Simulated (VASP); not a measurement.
# PbIF (P4/nmm) in VASP: further runs, part 3 of 3

VASP 6.6.1.

**6. Single point, PBEsol (27.82 Å³/atom)**

This run uses another cell than the first one, of 27.82 Å³/atom.

INCAR

```
PREC = Accurate
ENCUT = 520
EDIFF = 1E-6
ISMEAR = 0
SIGMA = 0.02
LREAL = F
LASPH = T
NELM = 100
ALGO = Normal
ISIF = 2
LWAVE = F
LCHARG = F
GGA = PS
NBANDS = 37
```

KPOINTS

```
regular mesh
0
Gamma
  6 6 4
```

POSCAR

```
PbIF
1.0
    4.1713559929      0.0000000000      0.0000000000
    0.0000000000      4.1713559929      0.0000000000
    0.0000000000      0.0000000000      9.5932520373
Pb I F
2 2 2
Direct
    0.5000000000      0.0000000000      0.1519965791
    0.0000000000      0.5000000000      0.8480034209
    0.5000000000      0.0000000000      0.6827129307
    0.0000000000      0.5000000000      0.3172870693
    0.0000000000      0.0000000000      0.0000000000
    0.5000000000      0.5000000000      0.0000000000
```

Potentials or basis: VASP PAW PBE potentials, release 64 (Pb_d, I, F).

Command:

```sh
$ cat potpaw_PBE.64/Pb_d/POTCAR potpaw_PBE.64/I/POTCAR potpaw_PBE.64/F/POTCAR > POTCAR
$ mpirun -np 1 vasp_std > vasp.out
```

OUTCAR:

```text
PREC = Accurate
   ENCUT = 520
   EDIFF = 1E-6
   ISMEAR = 0
   LREAL = F
   LASPH = T
   NELM = 100
   ISIF = 2
   GGA = PS

 ion  position               nearest neighbor table
   1  0.500  0.000  0.152-   5 2.54   6 2.54   6 2.54   5 2.54   4 3.35   4 3.35   4 3.35   4 3.35

   2  0.000  0.500  0.848-   5 2.54   6 2.54   5 2.54   6 2.54   3 3.35   3 3.35   3 3.35   3 3.35

   3  0.500  0.000  0.683-   2 3.35   2 3.35   2 3.35   2 3.35
   4  0.000  0.500  0.317-   1 3.35   1 3.35   1 3.35   1 3.35
   5  0.000  0.000  0.000-   1 2.54   2 2.54   2 2.54   1 2.54
   6  0.500  0.500  0.000-   1 2.54   2 2.54   1 2.54   2 2.54

  LATTYP: Found a simple tetragonal cell.
 ALAT       =     4.1713559929
 C/A-ratio  =     2.2997922147

  Lattice vectors:

 A1 = (   4.1713559929,   0.0000000000,   0.0000000000)
 A2 = (   0.0000000000,   4.1713559929,   0.0000000000)
 A3 = (   0.0000000000,   0.0000000000,   9.5932520373)

Analysis of symmetry for initial positions (statically):
=====================================================================
 Subroutine PRICEL returns:
 Original cell was already a primitive cell.

 Routine SETGRP: Setting up the symmetry group for a
 simple tetragonal supercell.

 Subroutine GETGRP returns: Found 16 space group operations
 (whereof  8 operations were pure point group operations)
 out of a pool of 16 trial point group operations.

The static configuration has the point symmetry D_2d.
 The point group associated with its full space group is D_4h.

Analysis of symmetry for dynamics (positions and initial velocities):
=====================================================================
 Subroutine PRICEL returns:
 Original cell was already a primitive cell.

 Routine SETGRP: Setting up the symmetry group for a
 simple tetragonal supercell.

 Subroutine GETGRP returns: Found 16 space group operations
 (whereof  8 operations were pure point group operations)
 out of a pool of 16 trial point group operations.

The dynamic configuration has the point symmetry D_2d.
 The point group associated with its full space group is D_4h.

 Subroutine INISYM returns: Found 16 space group operations
 (whereof  8 operations are pure point group operations),
 and found     1 'primitive' translations

----------------------------------------------------------------------------------------

                                     Primitive cell

  volume of cell :     166.9246

  direct lattice vectors                    reciprocal lattice vectors
     4.171355993  0.000000000  0.000000000     0.239730198  0.000000000  0.000000000
     0.000000000  4.171355993  0.000000000     0.000000000  0.239730198  0.000000000
     0.000000000  0.000000000  9.593252037     0.000000000  0.000000000  0.104239938

  length of vectors
     4.171355993  4.171355993  9.593252037     0.239730198  0.239730198  0.104239938

  position of ions in fractional coordinates (direct lattice)
     0.500000000  0.000000000  0.151996579
     0.000000000  0.500000000  0.848003421
     0.500000000  0.000000000  0.682712931
     0.000000000  0.500000000  0.317287069
     0.000000000  0.000000000  0.000000000
     0.500000000  0.500000000  0.000000000

  ion indices of the primitive-cell ions
   primitive index   ion index
                 1           1
                 2           2
                 3           3
                 4           4
                 5           5
                 6           6

[... 33 lines left out ...]
  0.333333  0.166667  0.000000      8.000000
[... 16 lines left out ...]
  0.333333  0.000000  0.500000      4.000000
  0.500000  0.000000  0.500000      2.000000
 [... further k-points ...]
   k-points           NKPTS =     30   k-points in BZ     NKDIM =     30   number of bands    NBANDS=     37
   number of dos      NEDOS =    301   number of ions     NIONS =      6
   total plane-waves  NPLWV =  73728
   dimension x,y,z NGX =    32 NGY =   32 NGZ =   72
   dimension x,y,z NGXF=    64 NGYF=   64 NGZF=  144
   ions per type =               2   2   2
   NGX,Y,Z   is equivalent  to a cutoff of  12.75, 12.75, 12.48 a.u.
   NGXF,Y,Z  is equivalent  to a cutoff of  25.51, 25.51, 24.95 a.u.
 SYSTEM =  unknown system
   PREC   = accura    normal or accurate (medium, high low for compatibility)
   ISTART =      0    job   : 0-new  1-cont  2-samecut
   ICHARG =      2    charge: 1-file 2-atom 10-const
   ISPIN  =      1    spin polarized calculation?
   LNONCOLLINEAR =      F non collinear calculations
   LSORBIT =      F    spin-orbit coupling
   LASPH  =      T    aspherical Exc in radial PAW
   ENCUT  =  520.0 eV  38.22 Ry    6.18 a.u.   7.76  7.76 17.84*2*pi/ulx,y,z
   NELM   =    100;   NELMIN=  2; NELMDL= -5     # of ELM steps
   EDIFF  = 0.1E-05   stopping-criterion for ELM
   LREAL  =      F    real-space projection
   EDIFFG = 0.1E-04   stopping-criterion for IOM
   NSW    =      0    number of steps for IOM
   IBRION =     -1    ionic relax: 0-MD 1-quasi-New 2-CG
   NFREE  =      0    steps in history (QN), initial steepest desc. (CG)
   ISIF   =      2    stress and relaxation
   ISYM   =      2    0-nonsym 1-usesym 2-fastsym
   POTIM  = 0.5000    time-step for ionic-motion
   TEBEG  =    0.0;   TEEND  =   0.0 temperature during run
   PSTRESS=    0.0 pullay stress
   NELECT =      56.0000    total number of electrons
   NUPDOWN=      -1.0000    fix difference up-down
   EMIN   =  10.00;   EMAX   =-10.00  energy-range for DOS
   EFERMI =   0.00;   METHOD = LEGACY
   ISMEAR =     0;   SIGMA  =   0.02  broadening in eV -4-tet -1-fermi 0-gaus
   EFERMI_NEDOS =   21; number of points for ismear=-14 and -15
   IALGO  =     38    algorithm
   IMIX   =      4    mixing-type and parameters
     AMIX     =   0.40;   BMIX     =  1.00
     AMIX_MAG =   1.60;   BMIX_MAG =  1.00
  volume/ion in A,a.u.               =      27.82       187.74
  Fermi-wavevector in a.u.,A,eV,Ry     =   1.137533  2.149626 17.605689  1.293982
  Thomas-Fermi vector in A             =   2.274238
   LORBIT       =      0    0 simple, 1 ext, 2 COOP (PROOUT), +10 PAW based schemes
   GGA     = PS    functional components
   LHFCALC =     F    Hartree Fock is set to
   AEXX    =    0.0000 exact exchange contribution
   IVDW    =     0    specifies the selected vdW correction
   LEPSILON=     F    determine dielectric tensor
   LRPA    =     F    only Hartree local field effects (RPA)
 non-spin polarized calculation
 Gauss-broadening in eV      SIGMA  =   0.02
  energy-cutoff  :      520.00
  volume of cell :      166.92
 maximum number of plane-waves:      4520
 NGX is ok and might be reduce to    32
   NGX = 15   NGY = 15   NGZ = 35

 number of electron      55.9999977 magnetization

 Free energy of the ion-electron system (eV)
  ---------------------------------------------------
  ext. energy  EPLUGINS =         0.00000000
  ---------------------------------------------------
  free energy    TOTEN  =       -24.29094259 eV

  energy without entropy =      -24.29094259  energy(sigma->0) =      -24.29094259

 E-fermi :   3.0733     XC(G=0):  -9.0615

 val. band max:        2.9789472979   @ k =   0.0000   0.0000   0.5000
 cond. band min:       5.1009403012   @ k =   0.0000   0.0000   0.5000
 fundamental gap:      2.1219930033
 Fermi energy:         3.0732558235

 k-point     1 :       0.0000    0.0000    0.0000
  band No.  band energies     occupation
      1     -19.4211      2.00000
      2     -19.0301      2.00000
      3     -12.8542      2.00000
      4     -12.8528      2.00000
      5     -12.8528      2.00000
      6     -12.8450      2.00000
[... 949 lines left out ...]
     36      10.3385      0.00000
     37      11.2064      0.00000

 [... further k-points ...]

------------------------ aborting loop because EDIFF is reached ----------------------------------------

  FORCE on cell =-STRESS in cart. coord.  units (eV):
  Direction    XX          YY          ZZ          XY          YZ          ZX
  --------------------------------------------------------------------------------------
  -------------------------------------------------------------------------------------
  Total       -0.6442924     -0.6442924     -0.4953912      0.0000000     -0.0000000      0.0000000
  in kB       -6.1840537     -6.1840537     -4.7548684      0.0000000     -0.0000000      0.0000000
  external PRESSURE =      -5.7076586 kB  Pullay stress =       0.0000000 kB

 VOLUME and BASIS-vectors are now :
 -----------------------------------------------------------------------------
  energy-cutoff  :      520.00
  volume of cell :      166.92
      direct lattice vectors                 reciprocal lattice vectors
     4.171355993  0.000000000  0.000000000     0.239730198  0.000000000  0.000000000
     0.000000000  4.171355993  0.000000000     0.000000000  0.239730198  0.000000000
     0.000000000  0.000000000  9.593252037     0.000000000  0.000000000  0.104239938

 POSITION                                       TOTAL-FORCE (eV/Angst)
 -----------------------------------------------------------------------------------
      2.08568      0.00000      1.45814         0.000000      0.000000      0.005028
      0.00000      2.08568      8.13511         0.000000     -0.000000     -0.005028
      2.08568      0.00000      6.54944        -0.000000     -0.000000     -0.001571
      0.00000      2.08568      3.04381         0.000000      0.000000      0.001571
      0.00000      0.00000      0.00000         0.000000      0.000000      0.000000
      2.08568      2.08568      0.00000         0.000000     -0.000000      0.000000
 -----------------------------------------------------------------------------------
    total drift:                                0.000000     -0.000000     -0.000000

  FREE ENERGIE OF THE ION-ELECTRON SYSTEM (eV)
  ---------------------------------------------------
  free  energy   TOTEN  =       -24.2909425866 eV

  energy  without entropy=      -24.2909425866  energy(sigma->0) =      -24.29094259
```

OSZICAR:

```text
N       E                     dE             d eps       ncg     rms          rms(c)
DAV:   1     0.607084968229E+03    0.60708E+03   -0.25022E+04  2220   0.151E+03
DAV:   2     0.632229299345E+02   -0.54386E+03   -0.52048E+03  2301   0.406E+02
DAV:   3    -0.217151126057E+02   -0.84938E+02   -0.82577E+02  2847   0.176E+02
DAV:   4    -0.259931998169E+02   -0.42781E+01   -0.42594E+01  2767   0.412E+01
DAV:   5    -0.261329151354E+02   -0.13972E+00   -0.13969E+00  2872   0.742E+00    0.787E+00
DAV:   6    -0.243190321795E+02    0.18139E+01   -0.59835E+00  3183   0.181E+01    0.334E+00
DAV:   7    -0.243162492255E+02    0.27830E-02   -0.98023E-01  2350   0.447E+00    0.229E+00
DAV:   8    -0.242950818412E+02    0.21167E-01   -0.18446E-01  2545   0.269E+00    0.702E-01
DAV:   9    -0.242900981920E+02    0.49836E-02   -0.23109E-02  3375   0.122E+00    0.266E-01
DAV:  10    -0.242910945582E+02   -0.99637E-03   -0.60912E-03  2671   0.543E-01    0.134E-01
DAV:  11    -0.242909144611E+02    0.18010E-03   -0.11065E-03  3545   0.221E-01    0.223E-02
DAV:  12    -0.242909448940E+02   -0.30433E-04   -0.16366E-04  2567   0.649E-02    0.299E-02
DAV:  13    -0.242909422697E+02    0.26243E-05   -0.39751E-05  2986   0.546E-02    0.397E-03
DAV:  14    -0.242909425866E+02   -0.31693E-06   -0.50562E-06  2256   0.126E-02
   1 F= -.24290943E+02 E0= -.24290943E+02  d E =-.172778E-13
```

stdout:

```text
POSCAR found type information on POSCAR PbI F
 POSCAR found :  3 types and       6 ions
 scaLAPACK will be used
 -----------------------------------------------------------------------------
|                                                                             |
|                                                                             |
|     You enforced a specific xc type in the INCAR file but a different       |
|     I HOPE YOU KNOW WHAT YOU ARE DOING!                                     |
|                                                                             |
 -----------------------------------------------------------------------------

 LDA part: xc-table for (Slater+PW92), standard interpolation
 POSCAR, INCAR and KPOINTS ok, starting setup
 FFT: planning ... GRIDC
 FFT: planning ... GRID_SOFT
 FFT: planning ... GRID
 WAVECAR not read
 entering main loop
```

Wall time 73 s (1 thread of Intel Xeon 6975P-C (Granite Rapids), shared host); peak memory 0.34 GiB.

Results:

- Free energy: -24.2909 eV
- Pressure: -0.6 GPa
- Largest force: 0.005 eV/Å
- Band gap on the k mesh: 2.12 eV

Forces in eV/Å, atoms in the order of the input:
```
Pb   0.000  0.000  0.005
Pb   0.000  0.000 -0.005
I    0.000  0.000 -0.002
I    0.000  0.000  0.002
F    0.000  0.000  0.000
F    0.000  0.000  0.000
```

Caveat: the PAW data sets were made with another functional, which shifts forces and pressure a little; spin-orbit coupling is left out, which moves the levels of the heavy elements; this functional lacks dispersion, which binds layers or chains, so the pressure and a relaxed spacing across them are unreliable. A k mesh can miss the band edges.

**7. Overview**

| cell | gap on the mesh (eV) | pressure (GPa) | largest force (eV/Å) |
| --- | --- | --- | --- |
| a = 4.165, b = 4.165, c = 8.535 Å, 6 atoms, atomic positions A | 1.54 | 1.2 | 0.02 |
| a = 4.150, b = 4.150, c = 8.870 Å, 6 atoms, atomic positions B | 1.71 | 0.6 | 0.01 |
| a = 4.162, b = 4.162, c = 9.091 Å, 6 atoms, atomic positions C | 1.83 | -0.1 | 0.01 |
| a = 4.164, b = 4.164, c = 9.356 Å, 6 atoms, atomic positions D | 1.98 | -0.4 | 0.01 |
| a = 4.171, b = 4.171, c = 9.593 Å, 6 atoms, atomic positions E | 2.12 | -0.6 | 0.01 |

Alike in all rows: task single point; level PBEsol; potentials or basis VASP PAW PBE potentials, release 64 (Pb_d, I, F); no spin polarisation; k mesh 6 × 6 × 4; cutoff (eV) 520; smearing gaussian 0.02 eV.

Caveats: the PAW data sets were made with another functional, which shifts forces and pressure a little; spin-orbit coupling is left out, which moves the levels of the heavy elements; this functional lacks dispersion, which binds layers or chains, so the pressure and a relaxed spacing across them are unreliable (at least some runs).

Total energies depend on the potentials used, so only differences within one code and one set of settings carry meaning.
